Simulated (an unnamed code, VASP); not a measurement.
# SnS2: VASP beside the unnamed code, part 2 of 2

Wanted: the spread between two codes on one cell, functional and k mesh.  The cell comes out of the VASP series on this material, whose earlier steps may have relaxed, scaled or displaced it; both programs get it as it stands.

VASP 6.6.1 and the unnamed code.

So far. Step 4 (Differences): A further unnamed-code single point at VASP's end cell gives 0.10 GPa where VASP has 0.01 GPa.

### 5. VASP: relaxation of cell and atoms, PBEsol with D3(BJ)

Level of this step: PBEsol with D3(BJ); plane waves and PAW (Sn_d, S) (VASP).

The relaxed volume is the usual yardstick between codes: its relative difference is about their pressure difference at one cell divided by the bulk modulus. The cell compared in this pair holds 63.38 Å³, against 79.81 Å³ for the pair before.

The input, INCAR:

```
SYSTEM = SnS2
PREC = Accurate
ENCUT = 450
EDIFF = 1E-07
NELM = 100
ISMEAR = 0
SIGMA = 0.03
LREAL = .FALSE.
ALGO = Normal
GGA = PS
IVDW = 12
NBANDS = 19
LORBIT = 11
LWAVE = .FALSE.
LCHARG = .FALSE.
KPAR = 4
IBRION = 2
NSW = 50
ISIF = 3
EDIFFG = -0.002
```

The input, POSCAR:

```
SnS2
1.0
    3.6252516912      0.0000000000      0.0000000000
   -1.8126258456      3.1395600597      0.0000000000
    0.0000000000      0.0000000000      5.5688251816
Sn S
1 2
Direct
    0.0000000000      0.0000000000      0.0000000000
    0.6666666667      0.3333333333      0.7353505650
    0.3333333333      0.6666666667      0.2646494350
```

The input, KPOINTS:

```
Automatic mesh
0
Gamma
10 10 6
0 0 0
```

The projector-augmented-wave data sets are Sn_d and S (PBE family, release 64).

Run with:

```console
$ mpirun -np 4 vasp_std
```

Numbers of over 12 decimals in the logs are rounded to 6 here.

The log of the run:

```text
[banner, memory and clock lines left out]
running    4 mpi-ranks, on    1 nodes
[...]
|                                                                             |
|               ----> ADVICE to this user running VASP <----                  |
|                                                                             |
|     You enforced a specific xc type in the INCAR file but a different       |
|     [... a line on the potential file left out ...]
|     I HOPE YOU KNOW WHAT YOU ARE DOING!                                     |
|                                                                             |

 LDA part: xc-table for (Slater+PW92), standard interpolation
 POSCAR, INCAR and KPOINTS ok, starting setup
[...]
entering main loop
       N       E                     dE             d eps       ncg     rms          rms(c)
DAV:   1     0.194961367342E+03    0.19496E+03   -0.11608E+04  2790   0.151E+03
DAV:   2     0.779513345816E+01   -0.18717E+03   -0.18090E+03  2899   0.379E+02
DAV:   3    -0.139082049065E+02   -0.21703E+02   -0.20966E+02  3408   0.115E+02
DAV:   4    -0.146573026280E+02   -0.74910E+00   -0.74748E+00  3336   0.220E+01
[...]
DAV:  12    -0.142276376944E+02   -0.17123E-05   -0.21240E-06  3443   0.106E-02    0.127E-02
DAV:  13    -0.142276382631E+02   -0.56865E-06   -0.99179E-07  2979   0.718E-03    0.226E-03
DAV:  14    -0.142276382645E+02   -0.14725E-08   -0.49424E-08  2196   0.167E-03
   1 F= -.15147075E+02 E0= -.15147075E+02  d E =-.151471E+02
[... from here on, the cycles between the ionic steps are left out ...]
   2 F= -.15147076E+02 E0= -.15147076E+02  d E =-.137180E-05
   3 F= -.15147077E+02 E0= -.15147077E+02  d E =-.239051E-05
   4 F= -.15147078E+02 E0= -.15147078E+02  d E =-.785462E-06
   5 F= -.15147080E+02 E0= -.15147080E+02  d E =-.234360E-05
   6 F= -.15147079E+02 E0= -.15147079E+02  d E =-.199501E-05
   7 F= -.15147080E+02 E0= -.15147080E+02  d E =-.260513E-05
   8 F= -.15147081E+02 E0= -.15147081E+02  d E =-.723358E-06
 trial-energy change:   -0.000001  1 .order   -0.000001   -0.000001   -0.000000
 step:   1.0178(harm=  1.0178)  dis= 0.00036  next Energy=   -15.147081 (dE=-0.935E-06)
 reached required accuracy - stopping structural energy minimisation
```

OUTCAR, selected parts (step 5):

```text
 Edisp (eV)   -0.91905

 Edisp (eV)   -0.91891

  Total       0.00404     0.00404    -0.00002    -0.00000     0.00000     0.00000
  in kB       0.10205     0.10205    -0.00045    -0.00000     0.00000     0.00000
  external pressure =        0.07 kB  Pullay stress =        0.00 kB

 POSITION                                       TOTAL-FORCE (eV/Angst)
 -----------------------------------------------------------------------------------
      1.81235      3.13909      0.00000         0.000000     -0.000000     -0.000000
      1.81235      1.04636      4.09936         0.000000      0.000000      0.000793
     -0.00000      2.09273      1.47406        -0.000000     -0.000000     -0.000793
 -----------------------------------------------------------------------------------
    total drift:                               -0.000000      0.000000     -0.000000

  FREE ENERGIE OF THE ION-ELECTRON SYSTEM (eV)
  ---------------------------------------------------
  free  energy   TOTEN  =       -15.1470807823 eV

  energy  without entropy=      -15.1470807823  energy(sigma->0) =      -15.14708078

[... 2 parts as in an earlier step ...]

[... 2 further parts left out ...]
[key lines of the parts left out:]
E-fermi :   5.9555
```

### 6. The unnamed code: relaxation of cell and atoms, PBEsol with D3(BJ)

The same cell, functional, mesh and smearing now go to the unnamed code, which takes its cutoff from its data sets.

The cell comes out of the VASP series on this material, whose earlier steps may have relaxed, scaled or displaced it; both programs get it as it stands.

The input, input.yaml:

```yaml
crystal:
  lattice:
    - [3.6252516912, 0.0, 0.0]
    - [-1.8126258456, 3.1395600597, 0.0]
    - [0.0, 0.0, 5.5688251816]
  atoms:
    - { symbol: Sn, position: [0.0, 0.0, 0.0] }
    - { symbol: S, position: [0.6666666667, 0.3333333333, 0.735350565] }
    - { symbol: S, position: [0.3333333333, 0.6666666667, 0.264649435] }
hamiltonian:
  xc: pbesol
  pseudopotentials: { kind: paw }
  dispersion: d3bj
kpoints:
  mp_grid: { grid: [10, 10, 6] }
scf:
  occupations: { method: gaussian, width: 0.03 }
relax:
  f_tol: 0.01
  max_steps: 60
  cell: { stress_tol: 0.05 }
output:
  forces: true
  stress: true
```

Run with:

```console
$ dft run input.yaml --threads 4 --pin off --max-ram 9216MiB --backend cpu --events-out ev --progress --plain --runs-dir out
```

The log of the run:

```text
[...]
Crystal: 3 atoms, lattice volume = 63.383 Å³
Basis set: ecut = 420 eV, 1231 PW (Γ), exchange–correlation on 50×50×80 points (8 copies of the dense FFT grid, shifted against one another)
Bands: 17, of which v1, the nominal top of the filled ones, is band 13 counted from 1 (12 counted from 0)
Symmetry: 12 space group operations
[...]
k-points: 72 of 600
[...]
-0.000000       0.000000       0.014947
  P = ⅓ Tr σ = 0.0068 GPa (0.068 kbar)
--- Relaxed structure (3 steps of the walk, 2 accepted, 1 SCFs on fresh bases) ---
[...]
cell:  # Å, volume = 63.4443 Å³
    - [3.626203, 0.0, 0]
    - [-1.813102, 3.140384, 0]
    - [0, 1.4620833615822224e-19, 5.571314]
  atoms:
    - { symbol: Sn, position: [0, 0, 0] }
    - { symbol: S, position: [0.666667, 0.333333, 0.735494] }
    - { symbol: S, position: [0.333333, 0.666667, 0.264506] }
[key lines of the parts left out:]
SCF converged after 7 iterations
Free energy (F): -7721.711900 eV
Fermi energy:    8.197235 eV
```

Wall time 4.8 s (4 threads of Arm Neoverse V1, shared host); peak memory 0.41 GiB; 17 s of CPU time.

### 7. Comparison

What differs besides the data sets and the points named for the pairs above, as far as they apply: the unnamed code makes its cores anew for this functional, VASP keeps those of its PBE data sets. Total energies have different zeros and are not compared.

The two programs side by side:

```tsv
quantity	unnamed code	VASP	difference
volume (Å³)	63.44	63.42	+0.04 %
edge a after relaxation, in the typed setting (Å)	3.626	3.625	+0.04 %
edge c after relaxation, in the typed setting (Å)	5.571	5.573	-0.04 %
```

The walks stopped with 0.01 GPa left in the unnamed code and 0.01 GPa in VASP; each walk ends within a tolerance, so the volume difference is uncertain by about these residues over the bulk modulus, most in soft cells.

### 8. Outcome

| Item | Value |
| --- | --- |
| difference in volume (relaxation of cell and atoms, PBE) | 1.6 % |
| difference in volume (relaxation of cell and atoms, PBEsol with D3(BJ)) | 0.045 % |

**Reading.** The difference in volume is 1.6 % (relaxation of cell and atoms, PBE), beyond the 1.2 % picked in this series as the mark of a large difference, as far as the stopping tolerances let one tell. A pressure difference of 0.09 GPa at VASP's end cell goes with 1.6 % of volume, which implies a bulk modulus near 6 GPa: the cell is soft, so a small pressure moves it far. How closely two codes agree says nothing of how well the functional describes the real material.

[Lines on the potential files, build, host, timing and source positions are cut from VASP's logs without a mark.]

[Logs are printed without paths, hosts, clocks, repeated set-up lines and the standing remarks that a program may print on its own settings, such as how far it seeks lower states.]

[Hosts, paths, dates, database ids (printed as entryN), source tags and the programs' standing remarks are cut or masked in the printed files.]
